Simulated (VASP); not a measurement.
# Rb: intraband terms of a metal's spectrum

Rb, Pnma (no. 62), 4 atoms in the cell. PBE, independent-particle dielectric function; PAW potentials Rb_sv (PBE set).

## Input

INCAR.step1:
```
PREC = Accurate
ENCUT = 260
ISMEAR = 1
SIGMA = 0.1
EDIFF = 1E-7
LASPH = True
KPAR = 4
LWAVE = False
LCHARG = True
LMAXMIX = 4
```

INCAR.step2:
```
PREC = Accurate
ENCUT = 260
ISMEAR = 0
SIGMA = 0.3
EDIFF = 1E-6
LASPH = True
KPAR = 4
LWAVE = True
LCHARG = False
LMAXMIX = 4
ICHARG = 11
NBANDS = 44
NEDOS = 3000
OMEGAMAX = 30
CSHIFT = 0.1
```

INCAR.step3, as INCAR.step2 but for:
```
- LWAVE = True
+ LWAVE = False
+ LOPTICS = True
+ ALGO = None
+ NELM = 1
+ ISTART = 1
```

INCAR.step4, as INCAR.step3 but for:
```
+ WPLASMAI = 0.03
```

INCAR.step5 to INCAR.step6 change the same tag again: WPLASMAI = 0.1, 0.3.

INCAR.step7, as INCAR.step6 but for:
```
- WPLASMAI = 0.3
+ RTIME = 40
```

INCAR.step8, as INCAR.step7 but for:
```
- RTIME = 40
+ RTIME = 20
```

INCAR.step9, as INCAR.step8 but for:
```
- RTIME = 20
+ LNABLA = True
```

INCAR.step10, as INCAR.step9 but for:
```
- ISMEAR = 0
- LNABLA = True
+ ISMEAR = -5
```

KPOINTS.step1:
```
k-points
0
Gamma
  5 6 3
```

KPOINTS.step2:
```
k-points
0
Gamma
  10 12 5
```

POSCAR:
```
Rb
1.0
    5.7400000000      0.0000000000      0.0000000000
    0.0000000000      4.6400000000      0.0000000000
    0.0000000000      0.0000000000     12.3800000000
Rb
4
Direct
    0.9530000000      0.7500000000      0.1070000000
    0.5470000000      0.2500000000      0.6070000000
    0.4530000000      0.7500000000      0.3930000000
    0.0470000000      0.2500000000      0.8930000000
```

Commands (each step's output is kept before the next begins):
```
cat potpaw_PBE.64/Rb_sv/POTCAR > POTCAR
cp INCAR.step1 INCAR
cp KPOINTS.step1 KPOINTS
mpirun -np 4 vasp_std > vasp.out
cp INCAR.step2 INCAR
cp KPOINTS.step2 KPOINTS
mpirun -np 4 vasp_std > vasp.out
cp INCAR.step3 INCAR
mpirun -np 4 vasp_std > vasp.out
cp INCAR.step4 INCAR
mpirun -np 4 vasp_std > vasp.out
cp INCAR.step5 INCAR
mpirun -np 4 vasp_std > vasp.out
cp INCAR.step6 INCAR
mpirun -np 4 vasp_std > vasp.out
cp INCAR.step7 INCAR
mpirun -np 4 vasp_std > vasp.out
cp INCAR.step8 INCAR
mpirun -np 4 vasp_std > vasp.out
cp INCAR.step9 INCAR
mpirun -np 4 vasp_std > vasp.out
cp INCAR.step10 INCAR
mpirun -np 4 vasp_std > vasp.out
```

## Result

- Bands: 44

One ground state, settings moved in the last step alone:

| Settings | Plasma frequency (eV) | Im ε at 0.5 eV | Im ε at 1 eV | Im ε at 2 eV | Im ε at 4 eV | Time (s) |
|---|---|---|---|---|---|---|
| interband part alone | 3.13 | 15.0 | 2.9 | 0.8 | 0.3 | 37 |
| Drude term, WPLASMAI 0.03 | 3.13 | 17.3 | 3.2 | 0.8 | 0.3 | 44 |
| Drude term, WPLASMAI 0.1 | 3.13 | 22.5 | 3.8 | 0.9 | 0.3 | 42 |
| Drude term, WPLASMAI 0.3 | 3.13 | 32.2 | 5.6 | 1.1 | 0.4 | 40 |
| relaxation time RTIME 40 fs | 3.13 | 16.2 | 3.0 | 0.8 | 0.3 | 37 |
| relaxation time RTIME 20 fs | 3.13 | 17.5 | 3.2 | 0.8 | 0.3 | 36 |
| transversal form (LNABLA) | 3.14 | 15.1 | 2.9 | 0.8 | 0.3 | 38 |
| tetrahedron method | – | – | – | – | – | no result |

VASP 6.6.1 took 443 s on 4 cores (AMD EPYC 7R43 (Zen 3)), a shared host.
